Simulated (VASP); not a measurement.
# BaCdSbF (P4/nmm) in VASP: single point with PBEsol

Aim: the single point of BaCdSbF with PBEsol.

Everything below comes from runs of VASP 6.6.1. Logs are shortened: lines on timing, memory, paths and dates and some standing lists are left out, and cuts for length are marked.

## 1. The cell of the first run

Symmetry: P4/nmm, No. 129, tetragonal system. The conventional cell has a = 4.579 Å, b = 4.579 Å, c = 9.740 Å, α = 90.00°, β = 90.00°, γ = 90.00°. Within 3.5 Å of Ba (site symmetry 4mm) lie 4 F at 2.67 Å. Within 3.8 Å of Cd (site symmetry -4m2) lie 4 Sb at 2.91 Å and 4 Cd at 3.24 Å. Sb (site symmetry 4mm) has 4 Cd at 2.91 Å and 4 Ba at 3.65 Å and 4 F at 3.83 Å within 3.9 Å. Within 3.5 Å of F (site symmetry -4m2) lie 4 Ba at 2.67 Å and 4 F at 3.24 Å.

## 2. Single point, PBEsol

File INCAR:

```
PREC = Accurate
ENCUT = 520
EDIFF = 1E-7
ISMEAR = 0
SIGMA = 0.01
LREAL = False
LASPH = True
NELM = 100
ALGO = Normal
ISIF = 2
LWAVE = False
LCHARG = False
GGA = PS
NBANDS = 44
```

File KPOINTS:

```
Automatic mesh
0
Gamma
  8 8 4
```

File POSCAR:

```
BaCdSbF
1.0
    4.5792000000      0.0000000000      0.0000000000
    0.0000000000      4.5792000000      0.0000000000
    0.0000000000      0.0000000000      9.7400000000
Ba Cd Sb F
2 2 2 2
Direct
    0.5000000000      0.0000000000      0.3586500000
    0.0000000000      0.5000000000      0.6413500000
    0.5000000000      0.5000000000      0.0000000000
    0.0000000000      0.0000000000      0.0000000000
    0.5000000000      0.0000000000      0.8148600000
    0.0000000000      0.5000000000      0.1851400000
    0.5000000000      0.5000000000      0.5000000000
    0.0000000000      0.0000000000      0.5000000000
```

Potentials or basis: VASP PAW PBE potentials, release 64 (Ba_sv, Cd, Sb, F).

The run is started by

```bash
cat potpaw_PBE.64/Ba_sv/POTCAR potpaw_PBE.64/Cd/POTCAR potpaw_PBE.64/Sb/POTCAR potpaw_PBE.64/F/POTCAR > POTCAR
mpirun -np 1 vasp_std > vasp.out
```

OUTCAR:

```text
PREC = Accurate
   ENCUT = 520
   EDIFF = 1E-7
   ISMEAR = 0
   LREAL = False
   LASPH = True
   NELM = 100
   ISIF = 2
   GGA = PS

 ion  position               nearest neighbor table
   1  0.500  0.000  0.359-   7 2.67   8 2.67   7 2.67   8 2.67   6 3.65   6 3.65   6 3.65   6 3.65
                             4 4.18   3 4.18   4 4.18   3 4.18   2 4.25   2 4.25   2 4.25   2 4.25
   2  0.000  0.500  0.641-   7 2.67   8 2.67   8 2.67   7 2.67   5 3.65   5 3.65   5 3.65   5 3.65
                             3 4.18   4 4.18   4 4.18   3 4.18   1 4.25   1 4.25   1 4.25   1 4.25
   3  0.500  0.500  0.000-   5 2.91   6 2.91   5 2.91   6 2.91   4 3.24   4 3.24   4 3.24   4 3.24
                             2 4.18   1 4.18   2 4.18   1 4.18
   4  0.000  0.000  0.000-   5 2.91   6 2.91   6 2.91   5 2.91   3 3.24   3 3.24   3 3.24   3 3.24
                             1 4.18   2 4.18   2 4.18   1 4.18
   5  0.500  0.000  0.815-   3 2.91   4 2.91   3 2.91   4 2.91   2 3.65   2 3.65   2 3.65   2 3.65

   6  0.000  0.500  0.185-   3 2.91   4 2.91   4 2.91   3 2.91   1 3.65   1 3.65   1 3.65   1 3.65

   7  0.500  0.500  0.500-   1 2.67   2 2.67   1 2.67   2 2.67
   8  0.000  0.000  0.500-   1 2.67   2 2.67   2 2.67   1 2.67

  LATTYP: Found a simple tetragonal cell.
 ALAT       =     4.5792000000
 C/A-ratio  =     2.1270090846

  Lattice vectors:

 A1 = (   4.5792000000,   0.0000000000,   0.0000000000)
 A2 = (   0.0000000000,   4.5792000000,   0.0000000000)
 A3 = (   0.0000000000,   0.0000000000,   9.7400000000)

Analysis of symmetry for initial positions (statically):
=====================================================================
 Subroutine PRICEL returns:
 Original cell was already a primitive cell.

 Routine SETGRP: Setting up the symmetry group for a
 simple tetragonal supercell.

 Subroutine GETGRP returns: Found 16 space group operations
 (whereof  8 operations were pure point group operations)
 out of a pool of 16 trial point group operations.

The static configuration has the point symmetry D_2d.
 The point group associated with its full space group is D_4h.

Analysis of symmetry for dynamics (positions and initial velocities):
=====================================================================
 Subroutine PRICEL returns:
 Original cell was already a primitive cell.

 Routine SETGRP: Setting up the symmetry group for a
 simple tetragonal supercell.

 Subroutine GETGRP returns: Found 16 space group operations
 (whereof  8 operations were pure point group operations)
 out of a pool of 16 trial point group operations.

The dynamic configuration has the point symmetry D_2d.
 The point group associated with its full space group is D_4h.

 Subroutine INISYM returns: Found 16 space group operations
 (whereof  8 operations are pure point group operations),
 and found     1 'primitive' translations

----------------------------------------------------------------------------------------

                                     Primitive cell

  volume of cell :     204.2388

  direct lattice vectors                    reciprocal lattice vectors
     4.579200000  0.000000000  0.000000000     0.218378756  0.000000000  0.000000000
     0.000000000  4.579200000  0.000000000     0.000000000  0.218378756  0.000000000
     0.000000000  0.000000000  9.740000000     0.000000000  0.000000000  0.102669405

  length of vectors
     4.579200000  4.579200000  9.740000000     0.218378756  0.218378756  0.102669405

  position of ions in fractional coordinates (direct lattice)
     0.500000000  0.000000000  0.358650000
     0.000000000  0.500000000  0.641350000
     0.500000000  0.500000000  0.000000000
     0.000000000  0.000000000  0.000000000
     0.500000000  0.000000000  0.814860000
     0.000000000  0.500000000  0.185140000
     0.500000000  0.500000000  0.500000000
     0.000000000  0.000000000  0.500000000

  ion indices of the primitive-cell ions
   primitive index   ion index
                 1           1
                 2           2
                 3           3
                 4           4
                 5           5
                 6           6
                 7           7
                 8           8

----------------------------------------------------------------------------------------

 KPOINTS: Automatic mesh

Automatic generation of k-mesh.
 Grid dimensions read from file:
 generate k-points for:    8    8    4

 Generating k-lattice:

  Cartesian coordinates                     Fractional coordinates (reciprocal lattice)
     0.027297345  0.000000000  0.000000000     0.125000000  0.000000000  0.000000000
     0.000000000  0.027297345  0.000000000     0.000000000  0.125000000  0.000000000
     0.000000000  0.000000000  0.025667351     0.000000000  0.000000000  0.250000000

  Length of vectors
     0.027297345  0.027297345  0.025667351

  Shift w.r.t. Gamma in fractional coordinates (k-lattice)
     0.000000000  0.000000000  0.000000000

 Subroutine IBZKPT returns following result:
 ===========================================

 Found     45 irreducible k-points:

 Following reciprocal coordinates:
            Coordinates               Weight
  0.000000  0.000000  0.000000      1.000000
  0.125000  0.000000  0.000000      4.000000
  0.250000  0.000000  0.000000      4.000000
  0.375000  0.000000  0.000000      4.000000
  0.500000  0.000000  0.000000      2.000000
  0.125000  0.125000  0.000000      4.000000
[... 16 lines left out ...]
  0.375000  0.125000  0.250000     16.000000
  0.500000  0.125000  0.250000      8.000000
 [... further k-points ...]
   k-points           NKPTS =     45   k-points in BZ     NKDIM =     45   number of bands    NBANDS=     44
   number of dos      NEDOS =    301   number of ions     NIONS =      8
   total plane-waves  NPLWV =  93312
   dimension x,y,z NGX =    36 NGY =   36 NGZ =   72
   dimension x,y,z NGXF=    72 NGYF=   72 NGZF=  144
   ions per type =               2   2   2   2
   NGX,Y,Z   is equivalent  to a cutoff of  13.07, 13.07, 12.29 a.u.
   NGXF,Y,Z  is equivalent  to a cutoff of  26.14, 26.14, 24.58 a.u.
 SYSTEM =  unknown system
   PREC   = accura    normal or accurate (medium, high low for compatibility)
   ISTART =      0    job   : 0-new  1-cont  2-samecut
   ICHARG =      2    charge: 1-file 2-atom 10-const
   ISPIN  =      1    spin polarized calculation?
   LNONCOLLINEAR =      F non collinear calculations
   LSORBIT =      F    spin-orbit coupling
   LASPH  =      T    aspherical Exc in radial PAW
   ENCUT  =  520.0 eV  38.22 Ry    6.18 a.u.   8.51  8.51 18.11*2*pi/ulx,y,z
   NELM   =    100;   NELMIN=  2; NELMDL= -5     # of ELM steps
   EDIFF  = 0.1E-06   stopping-criterion for ELM
   LREAL  =      F    real-space projection
   EDIFFG = 0.1E-05   stopping-criterion for IOM
   NSW    =      0    number of steps for IOM
   IBRION =     -1    ionic relax: 0-MD 1-quasi-New 2-CG
   NFREE  =      0    steps in history (QN), initial steepest desc. (CG)
   ISIF   =      2    stress and relaxation
   ISYM   =      2    0-nonsym 1-usesym 2-fastsym
   POTIM  = 0.5000    time-step for ionic-motion
   TEBEG  =    0.0;   TEEND  =   0.0 temperature during run
   PSTRESS=    0.0 pullay stress
   NELECT =      68.0000    total number of electrons
   NUPDOWN=      -1.0000    fix difference up-down
   EMIN   =  10.00;   EMAX   =-10.00  energy-range for DOS
   EFERMI =   0.00;   METHOD = LEGACY
   ISMEAR =     0;   SIGMA  =   0.01  broadening in eV -4-tet -1-fermi 0-gaus
   EFERMI_NEDOS =   21; number of points for ismear=-14 and -15
   IALGO  =     38    algorithm
   IMIX   =      4    mixing-type and parameters
     AMIX     =   0.40;   BMIX     =  1.00
     AMIX_MAG =   1.60;   BMIX_MAG =  1.00
  volume/ion in A,a.u.               =      25.53       172.28
  Fermi-wavevector in a.u.,A,eV,Ry     =   1.134658  2.144193 17.516812  1.287449
  Thomas-Fermi vector in A             =   2.271362
   LORBIT       =      0    0 simple, 1 ext, 2 COOP (PROOUT), +10 PAW based schemes
   GGA     = PS    functional components
   LHFCALC =     F    Hartree Fock is set to
   AEXX    =    0.0000 exact exchange contribution
   IVDW    =     0    specifies the selected vdW correction
   LEPSILON=     F    determine dielectric tensor
   LRPA    =     F    only Hartree local field effects (RPA)
 non-spin polarized calculation
 Gauss-broadening in eV      SIGMA  =   0.01
  energy-cutoff  :      520.00
  volume of cell :      204.24
 maximum number of plane-waves:      5530
 NGX is ok and might be reduce to    36
   NGX = 17   NGY = 17   NGZ = 37

 number of electron      67.9999994 magnetization

 Free energy of the ion-electron system (eV)
  ---------------------------------------------------
  ext. energy  EPLUGINS =         0.00000000
  ---------------------------------------------------
  free energy    TOTEN  =       -34.11782385 eV

  energy without entropy =      -34.11782385  energy(sigma->0) =      -34.11782385

 E-fermi :   3.9036     XC(G=0):  -9.6761

 val. band max:        3.8450515352   @ k =   0.0000   0.0000   0.0000
 cond. band min:       4.0812757358   @ k =   0.0000   0.0000   0.0000
 fundamental gap:      0.2362242006
 Fermi energy:         3.9035961120

 k-point     1 :       0.0000    0.0000    0.0000
  band No.  band energies     occupation
      1     -24.1982      2.00000
      2     -24.0335      2.00000
      3     -19.9742      2.00000
      4     -19.9654      2.00000
      5      -9.4420      2.00000
      6      -9.4420      2.00000
[... 36 lines left out ...]
     43       7.9409      0.00000
     44       8.3699      0.00000

 k-point     2 :       0.1250    0.0000    0.0000
  band No.  band energies     occupation
      1     -24.1868      2.00000
      2     -24.0342      2.00000
      3     -19.9846      2.00000
      4     -19.9755      2.00000
      5      -9.4821      2.00000
      6      -9.4269      2.00000
[... 36 lines left out ...]
     43       7.9632      0.00000
     44       8.3259      0.00000

 k-point     3 :       0.2500    0.0000    0.0000
  band No.  band energies     occupation
      1     -24.1562      2.00000
      2     -24.0385      2.00000
      3     -20.0094      2.00000
      4     -20.0009      2.00000
      5      -9.5155      2.00000
      6      -9.3854      2.00000
[... 36 lines left out ...]
     43       8.0444      0.00000
     44       8.0777      0.00000

 k-point     4 :       0.3750    0.0000    0.0000
  band No.  band energies     occupation
      1     -24.1162      2.00000
      2     -24.0520      2.00000
      3     -20.0329      2.00000
      4     -20.0275      2.00000
      5      -9.4838      2.00000
      6      -9.3387      2.00000
[... 882 lines left out ...]
     43       8.0565      0.00000
     44       8.2556      0.00000

 k-point    23 :       0.3750    0.1250    0.2500
  band No.  band energies     occupation
      1     -24.1083      2.00000
      2     -24.0488      2.00000
      3     -20.0432      2.00000
      4     -20.0380      2.00000
      5      -9.5188      2.00000
      6      -9.3606      2.00000
[... 36 lines left out ...]
     43       8.2187      0.00000
     44       8.5533      0.00000

 k-point    24 :       0.5000    0.1250    0.2500
  band No.  band energies     occupation
      1     -24.0730      2.00000
      2     -24.0730      2.00000
      3     -20.0510      2.00000
      4     -20.0510      2.00000
      5      -9.4299      2.00000
      6      -9.4299      2.00000
[... 36 lines left out ...]
     43       8.5249      0.00000
     44       8.5249      0.00000

 [... further k-points ...]
[... 5 lines left out ...]
  --------------------------------------------------------------------------------------
  -------------------------------------------------------------------------------------
  Total       -0.3064162     -0.3064162     -0.2515380      0.0000000      0.0000000     -0.0000000
  in kB       -2.4037211     -2.4037211     -1.9732222      0.0000000      0.0000000     -0.0000000
  external PRESSURE =      -2.2602215 kB  Pullay stress =       0.0000000 kB

 VOLUME and BASIS-vectors are now :
 -----------------------------------------------------------------------------
  energy-cutoff  :      520.00
  volume of cell :      204.24
      direct lattice vectors                 reciprocal lattice vectors
     4.579200000  0.000000000  0.000000000     0.218378756  0.000000000  0.000000000
     0.000000000  4.579200000  0.000000000     0.000000000  0.218378756  0.000000000
     0.000000000  0.000000000  9.740000000     0.000000000  0.000000000  0.102669405

 POSITION                                       TOTAL-FORCE (eV/Angst)
 -----------------------------------------------------------------------------------
      2.28960      0.00000      3.49325        -0.000000     -0.000000     -0.062125
      0.00000      2.28960      6.24675         0.000000      0.000000      0.062125
      2.28960      2.28960      0.00000        -0.000000      0.000000      0.000000
      0.00000      0.00000      0.00000        -0.000000     -0.000000      0.000000
      2.28960      0.00000      7.93674         0.000000      0.000000     -0.082114
      0.00000      2.28960      1.80326        -0.000000      0.000000      0.082114
      2.28960      2.28960      4.87000        -0.000000      0.000000      0.000000
      0.00000      0.00000      4.87000        -0.000000      0.000000      0.000000
 -----------------------------------------------------------------------------------
    total drift:                                0.000000      0.000000      0.000000

  FREE ENERGIE OF THE ION-ELECTRON SYSTEM (eV)
  ---------------------------------------------------
  free  energy   TOTEN  =       -34.1178238482 eV

  energy  without entropy=      -34.1178238482  energy(sigma->0) =      -34.11782385
```

Run time: 7.4 min. Hardware: 1 thread of Intel Xeon Platinum 8375C at 2.90GHz (Ice Lake), shared host; peak memory 0.55 GiB.

Results:

```
Free energy            : -34.1178 eV
Pressure               : -0.2 GPa
Largest force          : 0.082 eV/Å
Band gap on the k mesh : 0.24 eV
```

Forces in eV/Å, atoms in the order of the input:
```
Ba   0.000  0.000 -0.062
Ba   0.000  0.000  0.062
Cd   0.000  0.000  0.000
Cd   0.000  0.000  0.000
Sb   0.000  0.000 -0.082
Sb   0.000  0.000  0.082
F    0.000  0.000  0.000
F    0.000  0.000  0.000
```

Caveat: semilocal functionals underestimate gaps, and a narrow one can read as zero; the PAW data sets were made with another functional, which shifts forces and pressure a little; spin-orbit coupling is left out, which moves the levels of the heavy elements.
